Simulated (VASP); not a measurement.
# Rb2Pd (Fm-3m) in VASP: single point with r2SCAN

Aim: the single point of Rb2Pd with r2SCAN.

All numbers are computed with VASP 6.6.1; they aren't measurements. Logs are shortened: lines on timing, memory, paths and dates and some standing lists are left out, and cuts for length are marked.

### 1 The cell of the first run

It takes space group Fm-3m (No. 225, cubic). The conventional cell has a = 8.246 Å, b = 8.246 Å, c = 8.246 Å, α = 90.00°, β = 90.00°, γ = 90.00°. Rb (site symmetry -43m) has 4 Pd at 3.57 Å and 6 Rb at 4.12 Å within 4.7 Å. Within 4.7 Å of Pd (site symmetry m-3m) lie 8 Rb at 3.57 Å.

### 2 Single point, r2SCAN

POSCAR reads:

```
Rb2Pd
1.0
    0.0000000000      4.1232180000      4.1232180000
    4.1232180000      0.0000000000      4.1232180000
    4.1232180000      4.1232180000      0.0000000000
Rb Pd
2 1
Direct
    0.2500000000      0.2500000000      0.2500000000
    0.7500000000      0.7500000000      0.7500000000
    0.0000000000      0.0000000000      0.0000000000
```

INCAR.step1 reads:

```
SYSTEM = Rb2Pd
  ALGO = Normal
  EDIFF = 1E-4
  ENCUT = 520
  GGA = PE
  ISMEAR = 0
  LASPH = .TRUE.
  LCHARG = .FALSE.
  LREAL = .FALSE.
  LWAVE = .TRUE.
  NBANDS = 21
  NELM = 100
  PREC = Accurate
  SIGMA = 0.1
```

INCAR.step2 reads:

```
SYSTEM = Rb2Pd
  ALGO = Normal
  EDIFF = 1E-7
  ENCUT = 520
  ISIF = 2
  ISMEAR = 0
  ISTART = 1
  LASPH = .TRUE.
  LCHARG = .FALSE.
  LMIXTAU = .TRUE.
  LREAL = .FALSE.
  LWAVE = .FALSE.
  METAGGA = R2SCAN
  NBANDS = 21
  NELM = 100
  PREC = Accurate
  SIGMA = 0.1
```

KPOINTS reads:

```
k-points
0
G
  4 4 4
  0 0 0
```

Potentials or basis: VASP PAW PBE potentials, release 64 (Rb_sv, Pd).

Launch:

```console
$ cat potpaw_PBE.64/Rb_sv/POTCAR potpaw_PBE.64/Pd/POTCAR > POTCAR
$ cp INCAR.step1 INCAR
$ mpirun -np 1 vasp_std > vasp.out
$ cp INCAR.step2 INCAR
$ mpirun -np 1 vasp_std > vasp.out
```

OUTCAR:

```text
SYSTEM = Rb2Pd
   EDIFF = 1E-7
   ENCUT = 520
   ISIF = 2
   ISMEAR = 0
   ISTART = 1
   LASPH = .TRUE.
   LREAL = .FALSE.
   METAGGA = R2SCAN
   NELM = 100
   PREC = Accurate

 ion  position               nearest neighbor table
   1  0.250  0.250  0.250-   3 3.57   3 3.57   3 3.57   3 3.57   2 4.12   2 4.12   2 4.12   2 4.12
                             2 4.12   2 4.12
   2  0.750  0.750  0.750-   3 3.57   3 3.57   3 3.57   3 3.57   1 4.12   1 4.12   1 4.12   1 4.12
                             1 4.12   1 4.12
   3  0.000  0.000  0.000-   2 3.57   2 3.57   2 3.57   1 3.57   2 3.57   1 3.57   1 3.57   1 3.57

  LATTYP: Found a face centered cubic cell.
 ALAT       =     8.2464360000

  Lattice vectors:

 A1 = (   0.0000000000,   4.1232180000,   4.1232180000)
 A2 = (   4.1232180000,   0.0000000000,   4.1232180000)
 A3 = (   4.1232180000,   4.1232180000,   0.0000000000)

Analysis of symmetry for initial positions (statically):
=====================================================================
 Subroutine PRICEL returns:
 Original cell was already a primitive cell.

 Routine SETGRP: Setting up the symmetry group for a
 face centered cubic supercell.

 Subroutine GETGRP returns: Found 48 space group operations
 (whereof 48 operations were pure point group operations)
 out of a pool of 48 trial point group operations.

The static configuration has the point symmetry O_h .

Analysis of symmetry for dynamics (positions and initial velocities):
=====================================================================
 Subroutine PRICEL returns:
 Original cell was already a primitive cell.

 Routine SETGRP: Setting up the symmetry group for a
 face centered cubic supercell.

 Subroutine GETGRP returns: Found 48 space group operations
 (whereof 48 operations were pure point group operations)
 out of a pool of 48 trial point group operations.

The dynamic configuration has the point symmetry O_h .

 Subroutine INISYM returns: Found 48 space group operations
 (whereof 48 operations are pure point group operations),
 and found     1 'primitive' translations

----------------------------------------------------------------------------------------

                                     Primitive cell

  volume of cell :     140.1971

[... 67 lines left out ...]
   ISPIN  =      1    spin polarized calculation?
   LNONCOLLINEAR =      F non collinear calculations
   LSORBIT =      F    spin-orbit coupling
   LASPH  =      T    aspherical Exc in radial PAW
   ENCUT  =  520.0 eV  38.22 Ry    6.18 a.u.  10.84 10.84 10.84*2*pi/ulx,y,z
   NELM   =    100;   NELMIN=  2; NELMDL=  0     # of ELM steps
   EDIFF  = 0.1E-06   stopping-criterion for ELM
   LREAL  =      F    real-space projection
   EDIFFG = 0.1E-05   stopping-criterion for IOM
   NSW    =      0    number of steps for IOM
   IBRION =     -1    ionic relax: 0-MD 1-quasi-New 2-CG
   NFREE  =      0    steps in history (QN), initial steepest desc. (CG)
   ISIF   =      2    stress and relaxation
   ISYM   =      2    0-nonsym 1-usesym 2-fastsym
   POTIM  = 0.5000    time-step for ionic-motion
   TEBEG  =    0.0;   TEEND  =   0.0 temperature during run
   PSTRESS=    0.0 pullay stress
   NELECT =      28.0000    total number of electrons
   NUPDOWN=      -1.0000    fix difference up-down
   EMIN   =  10.00;   EMAX   =-10.00  energy-range for DOS
   EFERMI =   0.00;   METHOD = LEGACY
   ISMEAR =     0;   SIGMA  =   0.10  broadening in eV -4-tet -1-fermi 0-gaus
   EFERMI_NEDOS =   21; number of points for ismear=-14 and -15
   IALGO  =     38    algorithm
   IMIX   =      4    mixing-type and parameters
     AMIX     =   0.40;   BMIX     =  1.00
     AMIX_MAG =   1.60;   BMIX_MAG =  1.00
  volume/ion in A,a.u.               =      46.73       315.37
  Fermi-wavevector in a.u.,A,eV,Ry     =   0.956932  1.808340 12.459119  0.915719
  Thomas-Fermi vector in A             =   2.085905
   LORBIT       =      0    0 simple, 1 ext, 2 COOP (PROOUT), +10 PAW based schemes
   METAGGA = R2SCAN    functional components
   LHFCALC =     F    Hartree Fock is set to
   AEXX    =    0.0000 exact exchange contribution
   IVDW    =     0    specifies the selected vdW correction
   LEPSILON=     F    determine dielectric tensor
   LRPA    =     F    only Hartree local field effects (RPA)
 non-spin polarized calculation
 Gauss-broadening in eV      SIGMA  =   0.10
  energy-cutoff  :      520.00
  volume of cell :      140.20
 maximum number of plane-waves:      3812
 NGX is ok and might be reduce to    48
   NGX = 21   NGY = 21   NGZ = 21

 number of electron      27.9999999 magnetization

 Free energy of the ion-electron system (eV)
  ---------------------------------------------------
  ext. energy  EPLUGINS =         0.00000000
  ---------------------------------------------------
  free energy    TOTEN  =       -50.44270694 eV

  energy without entropy =      -50.44270694  energy(sigma->0) =      -50.44270694

 E-fermi :   1.0061     XC(G=0):  -7.3487

 val. band max:        0.5303762013   @ k =  -0.2500   0.5000   0.2500
 cond. band min:       1.5347391898   @ k =   0.5000   0.0000   0.0000
 fundamental gap:      1.0043629885
 Fermi energy:         1.0060936555

 k-point     1 :       0.0000    0.0000    0.0000
  band No.  band energies     occupation
      1     -27.9840      2.00000
      2     -27.9274      2.00000
      3     -11.6476      2.00000
      4     -11.6476      2.00000
      5     -11.6476      2.00000
      6     -11.4040      2.00000
[... 181 lines left out ...]
     20       5.7688      0.00000
     21       6.0094      0.00000

------------------------ aborting loop because EDIFF is reached ----------------------------------------

  FORCE on cell =-STRESS in cart. coord.  units (eV):
  Direction    XX          YY          ZZ          XY          YZ          ZX
  --------------------------------------------------------------------------------------
  -------------------------------------------------------------------------------------
  Total       -0.4435452     -0.4435452     -0.4435452      0.0000000      0.0000000      0.0000000
  in kB       -5.0688519     -5.0688519     -5.0688519      0.0000000      0.0000000      0.0000000
  external PRESSURE =      -5.0688519 kB  Pullay stress =       0.0000000 kB

 VOLUME and BASIS-vectors are now :
 -----------------------------------------------------------------------------
  energy-cutoff  :      520.00
  volume of cell :      140.20
      direct lattice vectors                 reciprocal lattice vectors
     0.000000000  4.123218000  4.123218000    -0.121264507  0.121264507  0.121264507
     4.123218000  0.000000000  4.123218000     0.121264507 -0.121264507  0.121264507
     4.123218000  4.123218000  0.000000000     0.121264507  0.121264507 -0.121264507

 POSITION                                       TOTAL-FORCE (eV/Angst)
 -----------------------------------------------------------------------------------
      2.06161      2.06161      2.06161         0.000000     -0.000000     -0.000000
      6.18483      6.18483      6.18483        -0.000000      0.000000      0.000000
      0.00000      0.00000      0.00000        -0.000000      0.000000     -0.000000
 -----------------------------------------------------------------------------------
    total drift:                               -0.000000     -0.000000     -0.000000

  FREE ENERGIE OF THE ION-ELECTRON SYSTEM (eV)
  ---------------------------------------------------
  free  energy   TOTEN  =       -50.4427069419 eV

  energy  without entropy=      -50.4427069419  energy(sigma->0) =      -50.44270694
```

Run time: 5 min. Hardware: 1 thread of AMD EPYC 7R13, shared host; peak memory 0.33 GiB.

Results:

```
Free energy            : -50.4427 eV
Pressure               : -0.5 GPa
Band gap on the k mesh : 1.00 eV (least direct gap 1.15 eV)
```

Caveat: the PAW data sets were made with another functional, which shifts forces and pressure a little. A k mesh can miss the band edges.
